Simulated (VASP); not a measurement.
# SnF3 (P1) in VASP: notebook

The runs below take SnF3 through single point, with PBEsol.

Everything below comes from runs of VASP 6.6.1. Logs are shortened: lines on timing, memory, paths and dates and some standing lists are left out, and cuts for length are marked.

## (1) The cell of the first run

The typed cell holds 16 atoms: a = 5.903 Å, b = 5.903 Å, c = 8.349 Å, α = 90.00°, β = 90.00°, γ = 90.00°.

## (2) Single point, PBEsol

The input, INCAR:

```
SYSTEM = SnF3
PREC = Accurate ; ENCUT = 520
EDIFF = 1E-7 ; ISMEAR = -1
SIGMA = 0.0388 ; LREAL = Auto
LASPH = .TRUE. ; NELM = 100
ALGO = Normal ; ISIF = 2
LWAVE = .FALSE. ; LCHARG = .FALSE.
GGA = PS ; NBANDS = 84
```

The input, KPOINTS:

```
Automatic mesh
0
Gamma
  2 2 1
  0.5 0.5 0
```

The input, POSCAR:

```
SnF3
1.0
    4.1743223607      4.1743223607      0.0000000000
   -4.1743223607      4.1743223607      0.0000000000
    0.0000000000      0.0000000000      8.3486447214
Sn F
4 12
Direct
    0.0221076601     -0.0261190897      0.0052722330
    0.4718968325      0.5133902739      0.4982025393
   -0.0254361046      0.0244086324      0.5253784472
    0.5253851549      0.4841257635     -0.0280358079
    0.7137532137      0.1917563932      0.4479178507
    0.2480995502      0.6331349790     -0.1001953045
    0.8401083330      0.7334165250      0.4879662671
    0.3585920949      0.2071529042     -0.0512604158
    0.2323204621      0.8394827225      0.5926873361
    0.7979408901      0.3336669715      0.0440636789
    0.1222564900      0.3047582075      0.5704582191
    0.6691159088      0.7774379216     -0.0075504471
    0.1416724558      0.0050229710      0.3291259949
    0.6228996650      0.4555165691      0.7519305479
   -0.1628106172      0.0502553425      0.7366972970
    0.4538318645      0.4946066263      0.1930521724
```

Potentials or basis: VASP PAW PBE potentials, release 64 (Sn_d, F).

On the command line:

```sh
> cat potpaw_PBE.64/Sn_d/POTCAR potpaw_PBE.64/F/POTCAR > POTCAR
> mpirun -np 1 vasp_std > vasp.out
```

OUTCAR:

```text
SYSTEM = SnF3
   PREC = Accurate
   ENCUT = 520
   EDIFF = 1E-7
   ISMEAR = -1
   LREAL = Auto
   LASPH = .TRUE.
   NELM = 100
   ISIF = 2
   GGA = PS

 ion  position               nearest neighbor table
   1  0.022  0.974  0.005-  12 2.39   8 2.46  10 2.52  15 2.53   6 2.57  13 2.80
   2  0.472  0.513  0.498-  14 2.32   5 2.41  11 2.48   9 2.52   7 2.53  16 2.55
   3  0.975  0.024  0.525-  11 1.91  13 1.92   7 1.92   5 1.94  15 1.95   9 1.96
   4  0.525  0.484  0.972-  16 1.89   8 1.92  14 1.93  10 1.93  12 1.94   6 1.95
   5  0.714  0.192  0.448-   3 1.94   2 2.41
   6  0.248  0.633  0.900-   4 1.95   1 2.57
   7  0.840  0.733  0.488-   3 1.92   2 2.53
   8  0.359  0.207  0.949-   4 1.92   1 2.46
   9  0.232  0.839  0.593-   3 1.96   2 2.52
  10  0.798  0.334  0.044-   4 1.93   1 2.52
  11  0.122  0.305  0.570-   3 1.91   2 2.48
  12  0.669  0.777  0.992-   4 1.94   1 2.39
  13  0.142  0.005  0.329-   3 1.92   1 2.80
  14  0.623  0.456  0.752-   4 1.93   2 2.32
  15  0.837  0.050  0.737-   3 1.95   1 2.53
  16  0.454  0.495  0.193-   4 1.89   2 2.55

  LATTYP: Found a simple tetragonal cell.
 ALAT       =     5.9033832962
 C/A-ratio  =     1.4142135624

  Lattice vectors:

 A1 = (   4.1743223607,   4.1743223607,   0.0000000000)
 A2 = (  -4.1743223607,   4.1743223607,   0.0000000000)
 A3 = (   0.0000000000,   0.0000000000,   8.3486447214)

Analysis of symmetry for initial positions (statically):
=====================================================================
 Subroutine PRICEL returns:
 Original cell was already a primitive cell.

 Routine SETGRP: Setting up the symmetry group for a
 simple tetragonal supercell.

 Subroutine GETGRP returns: Found  1 space group operations
 (whereof  1 operations were pure point group operations)
 out of a pool of 16 trial point group operations.

The static configuration has the point symmetry C_1 .

Analysis of symmetry for dynamics (positions and initial velocities):
=====================================================================
 Subroutine PRICEL returns:
 Original cell was already a primitive cell.

 Routine SETGRP: Setting up the symmetry group for a
 simple tetragonal supercell.

 Subroutine GETGRP returns: Found  1 space group operations
 (whereof  1 operations were pure point group operations)
 out of a pool of 16 trial point group operations.

The dynamic configuration has the point symmetry C_1 .

 Subroutine INISYM returns: Found  1 space group operations
 (whereof  1 operations are pure point group operations),
 and found     1 'primitive' translations

----------------------------------------------------------------------------------------

                                     Primitive cell

  volume of cell :     290.9497

  direct lattice vectors                    reciprocal lattice vectors
     4.174322361  4.174322361  0.000000000     0.119779920  0.119779920  0.000000000
    -4.174322361  4.174322361  0.000000000    -0.119779920  0.119779920  0.000000000
     0.000000000  0.000000000  8.348644721     0.000000000  0.000000000  0.119779920

  length of vectors
     5.903383296  5.903383296  8.348644721     0.169394388  0.169394388  0.119779920

  position of ions in fractional coordinates (direct lattice)
     0.022107660  0.973880910  0.005272233
     0.471896833  0.513390274  0.498202539
     0.974563895  0.024408632  0.525378447
     0.525385155  0.484125764  0.971964192
     0.713753214  0.191756393  0.447917851
     0.248099550  0.633134979  0.899804696
[... 8 lines left out ...]
     0.837189383  0.050255343  0.736697297
     0.453831865  0.494606626  0.193052172

  ion indices of the primitive-cell ions
   primitive index   ion index
                 1           1
                 2           2
                 3           3
                 4           4
                 5           5
                 6           6
[... 8 lines left out ...]
                15          15
                16          16

----------------------------------------------------------------------------------------

 KPOINTS: Automatic mesh

Automatic generation of k-mesh.
 Grid dimensions read from file:
 generate k-points for:    2    2    1

 Generating k-lattice:

  Cartesian coordinates                     Fractional coordinates (reciprocal lattice)
     0.059889960  0.059889960  0.000000000     0.500000000  0.000000000  0.000000000
    -0.059889960  0.059889960  0.000000000     0.000000000  0.500000000  0.000000000
     0.000000000  0.000000000  0.119779920     0.000000000  0.000000000  1.000000000

  Length of vectors
     0.084697194  0.084697194  0.119779920

  Shift w.r.t. Gamma in fractional coordinates (k-lattice)
     0.500000000  0.500000000  0.000000000

 Subroutine IBZKPT returns following result:
 ===========================================

 Found      2 irreducible k-points:

 Following reciprocal coordinates:
            Coordinates               Weight
  0.250000  0.250000  0.000000      2.000000
 -0.250000  0.250000  0.000000      2.000000
   k-points           NKPTS =      2   k-points in BZ     NKDIM =      2   number of bands    NBANDS=     84
   number of dos      NEDOS =    301   number of ions     NIONS =     16
   total plane-waves  NPLWV = 147456
   dimension x,y,z NGX =    48 NGY =   48 NGZ =   64
   dimension x,y,z NGXF=    96 NGYF=   96 NGZF=  128
   ions per type =               4  12
   NGX,Y,Z   is equivalent  to a cutoff of  13.52, 13.52, 12.74 a.u.
   NGXF,Y,Z  is equivalent  to a cutoff of  27.03, 27.03, 25.49 a.u.
 SYSTEM =  SnF3
   PREC   = accura    normal or accurate (medium, high low for compatibility)
   ISTART =      0    job   : 0-new  1-cont  2-samecut
   ICHARG =      2    charge: 1-file 2-atom 10-const
   ISPIN  =      1    spin polarized calculation?
   LNONCOLLINEAR =      F non collinear calculations
   LSORBIT =      F    spin-orbit coupling
   LASPH  =      T    aspherical Exc in radial PAW
   ENCUT  =  520.0 eV  38.22 Ry    6.18 a.u.  10.98 10.98 15.52*2*pi/ulx,y,z
   NELM   =    100;   NELMIN=  2; NELMDL= -5     # of ELM steps
   EDIFF  = 0.1E-06   stopping-criterion for ELM
   LREAL  =      T    real-space projection
   EDIFFG = 0.1E-05   stopping-criterion for IOM
   NSW    =      0    number of steps for IOM
   IBRION =     -1    ionic relax: 0-MD 1-quasi-New 2-CG
   NFREE  =      0    steps in history (QN), initial steepest desc. (CG)
   ISIF   =      2    stress and relaxation
   ISYM   =      2    0-nonsym 1-usesym 2-fastsym
   POTIM  = 0.5000    time-step for ionic-motion
   TEBEG  =    0.0;   TEEND  =   0.0 temperature during run
   PSTRESS=    0.0 pullay stress
   NELECT =     140.0000    total number of electrons
   NUPDOWN=      -1.0000    fix difference up-down
   EMIN   =  10.00;   EMAX   =-10.00  energy-range for DOS
   EFERMI =   0.00;   METHOD = LEGACY
   ISMEAR =    -1;   SIGMA  =   0.04  broadening in eV -4-tet -1-fermi 0-gaus
   EFERMI_NEDOS =   21; number of points for ismear=-14 and -15
   IALGO  =     38    algorithm
   IMIX   =      4    mixing-type and parameters
     AMIX     =   0.40;   BMIX     =  1.00
     AMIX_MAG =   1.60;   BMIX_MAG =  1.00
  volume/ion in A,a.u.               =      18.18       122.71
  Fermi-wavevector in a.u.,A,eV,Ry     =   1.282857  2.424248 22.391403  1.645722
  Thomas-Fermi vector in A             =   2.415144
   LORBIT       =      0    0 simple, 1 ext, 2 COOP (PROOUT), +10 PAW based schemes
   GGA     = PS    functional components
   LHFCALC =     F    Hartree Fock is set to
   AEXX    =    0.0000 exact exchange contribution
   IVDW    =     0    specifies the selected vdW correction
   LEPSILON=     F    determine dielectric tensor
   LRPA    =     F    only Hartree local field effects (RPA)
 non-spin polarized calculation
  energy-cutoff  :      520.00
  volume of cell :      290.95
 maximum number of plane-waves:      7812
 NGX is ok and might be reduce to    48
   NGX = 21   NGY = 21   NGZ = 31

 number of electron     140.0000056 magnetization

 Free energy of the ion-electron system (eV)
  ---------------------------------------------------
  ext. energy  EPLUGINS =         0.00000000
  ---------------------------------------------------
  free energy    TOTEN  =       -77.42518646 eV

  energy without entropy =      -77.42518646  energy(sigma->0) =      -77.42518646

 E-fermi :   0.3914     XC(G=0):  -8.3460

 val. band max:       -0.6301420703   @ k =  -0.2500   0.2500   0.0000
 cond. band min:       4.0438012233   @ k =   0.2500   0.2500   0.0000
 fundamental gap:      4.6739432936
 Fermi energy:         0.3914205894

 k-point     1 :       0.2500    0.2500    0.0000
  band No.  band energies     occupation
      1     -23.1133      2.00000
      2     -22.9501      2.00000
      3     -22.7875      2.00000
      4     -22.6320      2.00000
      5     -22.6025      2.00000
      6     -22.3989      2.00000
[... 74 lines left out ...]
     81       9.4723      0.00000
     82       9.6678      0.00000

 k-point     2 :      -0.2500    0.2500    0.0000
  band No.  band energies     occupation
      1     -23.1189      2.00000
      2     -22.9667      2.00000
      3     -22.7986      2.00000
      4     -22.6250      2.00000
      5     -22.5887      2.00000
      6     -22.3967      2.00000
[... 74 lines left out ...]
     81       9.3646      0.00000
     82       9.6084      0.00000
 [bands above 82 left out]

------------------------ aborting loop because EDIFF is reached ----------------------------------------

  FORCE on cell =-STRESS in cart. coord.  units (eV):
  Direction    XX          YY          ZZ          XY          YZ          ZX
  --------------------------------------------------------------------------------------
  -------------------------------------------------------------------------------------
  Total        3.1611611      8.2778932      8.1038281     -1.5680788     -1.0317895      0.0275509
  in kB       17.4076148     45.5840026     44.6254757     -8.6349640     -5.6817712      0.1517149
  external PRESSURE =      35.8723644 kB  Pullay stress =       0.0000000 kB

 VOLUME and BASIS-vectors are now :
 -----------------------------------------------------------------------------
  energy-cutoff  :      520.00
  volume of cell :      290.95
      direct lattice vectors                 reciprocal lattice vectors
     4.174322361  4.174322361  0.000000000     0.119779920  0.119779920  0.000000000
    -4.174322361  4.174322361  0.000000000    -0.119779920  0.119779920  0.000000000
     0.000000000  0.000000000  8.348644721     0.000000000  0.000000000  0.119779920

 POSITION                                       TOTAL-FORCE (eV/Angst)
 -----------------------------------------------------------------------------------
     -3.97301      4.15758      0.04402        -0.406062      0.127315     -0.472663
     -0.17321      4.11291      4.15932        -0.023568      0.108993      0.122357
      3.96625      4.17003      4.38620         0.451545     -0.249694      0.367760
      0.17223      4.21402      8.11458        -0.267111     -0.057244     -0.460281
      2.17898      3.77989      3.73951        -1.323044     -0.321048     -0.585086
     -1.60726      3.67856      7.51215        -1.316466     -0.015517      0.110241
[... 8 lines left out ...]
      3.28492      3.70448      6.15042         0.407361     -0.149875      1.630851
     -0.17021      3.95909      1.61172        -0.712062     -0.333873      2.162595
 -----------------------------------------------------------------------------------
    total drift:                                0.022781     -0.008336      0.021374

  FREE ENERGIE OF THE ION-ELECTRON SYSTEM (eV)
  ---------------------------------------------------
  free  energy   TOTEN  =       -77.4251864591 eV

  energy  without entropy=      -77.4251864591  energy(sigma->0) =      -77.42518646
```

Wall time 46 s (1 thread of Intel Xeon 6975P-C (Granite Rapids), shared host); peak memory 0.36 GiB.

Results:

| Property | Result |
| --- | --- |
| Free energy | -77.4252 eV |
| Pressure | 3.6 GPa |
| Largest force | 2.301 eV/Å |
| Band gap on the k mesh | 4.67 eV |

Forces on the atoms (eV/Å):
```
Sn  -0.406  0.127 -0.473
Sn  -0.024  0.109  0.122
Sn   0.452 -0.250  0.368
Sn  -0.267 -0.057 -0.460
F   -1.323 -0.321 -0.585
F   -1.316 -0.016  0.110
F   -0.033 -2.050 -0.423
F    0.435 -2.094 -0.066
F    1.261  0.369  0.831
F    1.933  0.287  0.123
F   -0.259  2.161  0.284
F   -0.259  1.677  0.166
F    0.061  0.285 -2.235
F    0.051  0.257 -1.556
F    0.407 -0.150  1.631
F   -0.712 -0.334  2.163
```

Caveat: the k points lie up to 0.75 Å⁻¹ apart; the atoms stand as in a frame of molecular dynamics; the PAW data sets were made with another functional, which shifts forces and pressure a little; spin-orbit coupling is left out, which moves the levels of the heavy elements; a shifted mesh leaves out Γ, where band edges can lie.

## (3) Single point, PBEsol

The input, INCAR:

```
SYSTEM = SnF3
PREC = Accurate
ENCUT = 520
EDIFF = 1E-6
ISMEAR = -1
SIGMA = 0.0388
LREAL = Auto
LASPH = .True.
NELM = 100
ALGO = Normal
ISIF = 2
LWAVE = .False.
LCHARG = .False.
GGA = PS
NBANDS = 84
```

KPOINTS is that of step 2.

The input, POSCAR:

```
SnF3
1.0
    4.1743223607      4.1743223607      0.0000000000
   -4.1743223607      4.1743223607      0.0000000000
    0.0000000000      0.0000000000      8.3486447214
Sn F
4 12
Direct
    0.0417424638     -0.0174130059      0.0082924837
    0.4676233245      0.5288172089      0.4892803726
   -0.0207143801      0.0329956549      0.5253308946
    0.5147006662      0.4638102506     -0.0240726497
    0.7189430381      0.2278697996      0.5110649863
    0.2391715143      0.6420721182     -0.0773156628
    0.7787265139      0.7798016585      0.5008241624
    0.3816996778      0.1664738465     -0.0651367998
    0.2491738563      0.8486292370      0.5387527138
    0.7914203108      0.2855980916      0.0031414680
    0.1425519997      0.3109632865      0.5635887209
    0.7291509225      0.6946796987      0.0361405965
    0.0371536950      0.0488842218      0.3006187332
    0.5783505181      0.4889010296      0.7486873868
   -0.1033659988      0.0112238577      0.7542086423
    0.4360791627      0.4436032582      0.1927292457
```

Potentials or basis: VASP PAW PBE potentials, release 64 (Sn_d, F).

On the command line:

```sh
> cat potpaw_PBE.64/Sn_d/POTCAR potpaw_PBE.64/F/POTCAR > POTCAR
> mpirun -np 1 vasp_std > vasp.out
```

Run time: 41 s. Hardware: 1 thread of Intel Xeon 6975P-C (Granite Rapids), shared host; peak memory 0.36 GiB.

Results (log left out):

```
Free energy            : -77.9038 eV
Pressure               : 5.5 GPa
Largest force          : 2.465 eV/Å
Band gap on the k mesh : 4.30 eV (least direct gap 4.34 eV)
```

Forces in eV/Å, atoms in the order of the input:
```
Sn  -0.306 -0.460 -0.211
Sn   0.421  0.055  0.178
Sn  -0.206 -0.031  0.892
Sn  -0.104  0.271 -1.308
F   -1.686 -0.376 -0.517
F   -0.293  0.031  0.124
F    0.400 -1.668 -0.398
F   -0.051 -1.288 -0.211
F    1.062  0.240  0.419
F    1.600  0.090  0.261
F    0.003  1.530  0.287
F   -0.751  1.684  0.145
F    0.052  0.221 -1.614
F   -0.108  0.311 -1.252
F    0.432  0.126  0.898
F   -0.464 -0.737  2.306
```

Stress tensor (GPa, compression positive):
```
 4.70 -0.55 -0.80
-0.55  5.39 -0.18
-0.80 -0.18  6.37
```

Levels at points of the mesh, in eV from the valence-band top:
```tsv
k point	band 68	band 69	band 70	band 71	band 72	band 73
(0.25, 0.25, 0.00)	-2.03	-0.69	0.00	4.38	4.47	5.30
```

Caveat: the k points lie up to 0.75 Å⁻¹ apart; the atoms stand as in a frame of molecular dynamics; the PAW data sets were made with another functional, which shifts forces and pressure a little; spin-orbit coupling is left out, which moves the levels of the heavy elements; a shifted mesh leaves out Γ, where band edges can lie. A k mesh can miss the band edges.

## (4) Single point, PBEsol

The input, INCAR:

```
SYSTEM = SnF3
PREC = Accurate
ENCUT = 520
EDIFF = 1E-7
ISMEAR = -1
SIGMA = 0.0388
LREAL = Auto
LASPH = .TRUE.
NELM = 100
ALGO = Normal
ISIF = 2
LWAVE = .FALSE.
LCHARG = .FALSE.
GGA = PS
NBANDS = 84
```

KPOINTS is that of step 3.

The input, POSCAR:

```
SnF3
1.0
    4.1743223607      4.1743223607      0.0000000000
   -4.1743223607      4.1743223607      0.0000000000
    0.0000000000      0.0000000000      8.3486447214
Sn F
4 12
Direct
    0.0221113733     -0.0353142348      0.0238630349
    0.4870125794      0.5326408236      0.4810768854
   -0.0224344197      0.0419765138      0.5094625705
    0.5197132163      0.4583899696     -0.0144915737
    0.6808756618      0.1868302044      0.5556869594
    0.2407391939      0.6373326663      0.0246552593
    0.8122305148      0.7543233914      0.4593173057
    0.2931102091      0.2099364697     -0.0836085405
    0.2625107515      0.8749308713      0.4736725699
    0.8062396023      0.2844495220     -0.0336161149
    0.1711470601      0.3122300789      0.5477245892
    0.6830034323      0.7364839690      0.0576741514
   -0.0360398616      0.1573591935      0.2891646585
    0.5845347554      0.5406593705      0.7660140314
   -0.0249828573     -0.0457584450      0.7376427199
    0.4866243726      0.3656370707      0.2062291614
```

On the command line:

```sh
> cat potpaw_PBE.64/Sn_d/POTCAR potpaw_PBE.64/F/POTCAR > POTCAR
> mpirun -np 1 vasp_std > vasp.out
```

Wall time 51 s (1 thread of Intel Xeon 6975P-C (Granite Rapids), shared host); peak memory 0.35 GiB.

The run converged. Its results:

```
Free energy            : -78.3932 eV
Pressure               : 0.5 GPa
Largest force          : 1.270 eV/Å
Band gap on the k mesh : 3.88 eV (least direct gap 3.90 eV)
```

Forces in eV/Å, atoms in the order of the input:
```
Sn  -0.520  0.170 -0.395
Sn   0.341 -0.232  0.245
Sn  -0.184 -0.133  0.359
Sn  -0.008 -0.592 -0.164
F   -0.437  0.202 -0.250
F   -0.360  0.004 -0.241
F    0.053 -0.063 -0.179
F    0.301  0.629  0.282
F    0.521 -0.049 -0.163
F    0.303 -0.219  0.149
F   -0.205  0.372  0.250
F    0.056  0.331 -0.004
F    0.120 -0.194 -0.507
F   -0.520  0.068 -1.157
F    0.249 -0.040  0.636
F    0.290 -0.254  1.138
```

Stress tensor (GPa, compression positive):
```
 1.35  0.01  0.25
 0.01 -0.93 -0.13
 0.25 -0.13  1.03
```

Levels at points of the mesh, in eV from the valence-band top:
```tsv
k point	band 68	band 69	band 70	band 71	band 72	band 73
(0.25, 0.25, 0.00)	-2.13	-0.63	0.00	4.01	4.14	5.04
```

Caveat: the k points lie up to 0.75 Å⁻¹ apart; the atoms stand as in a frame of molecular dynamics; the PAW data sets were made with another functional, which shifts forces and pressure a little; spin-orbit coupling is left out, which moves the levels of the heavy elements; a shifted mesh leaves out Γ, where band edges can lie. A k mesh can miss the band edges.

## (5) The runs side by side

```tsv
cell	gap on the mesh (eV)	pressure (GPa)	largest force (eV/Å)
as given, atomic positions A	4.67	3.6	2.30
as given, atomic positions B	4.30	5.5	2.47
as given, atomic positions C	3.88	0.5	1.27
```

Alike in all rows: task single point; level PBEsol; potentials or basis VASP PAW PBE potentials, release 64 (Sn_d, F); no spin polarisation; k mesh 2 × 2 × 1, shifted; cutoff (eV) 520; smearing fermi-dirac 0.0388 eV.

Caveats: all runs use coarse meshes; the atoms stand as in a frame of molecular dynamics; the PAW data sets were made with another functional, which shifts forces and pressure a little; spin-orbit coupling is left out, which moves the levels of the heavy elements; a shifted mesh leaves out Γ, where band edges can lie.

Absolute energies hang on the potentials; compare differences alone.
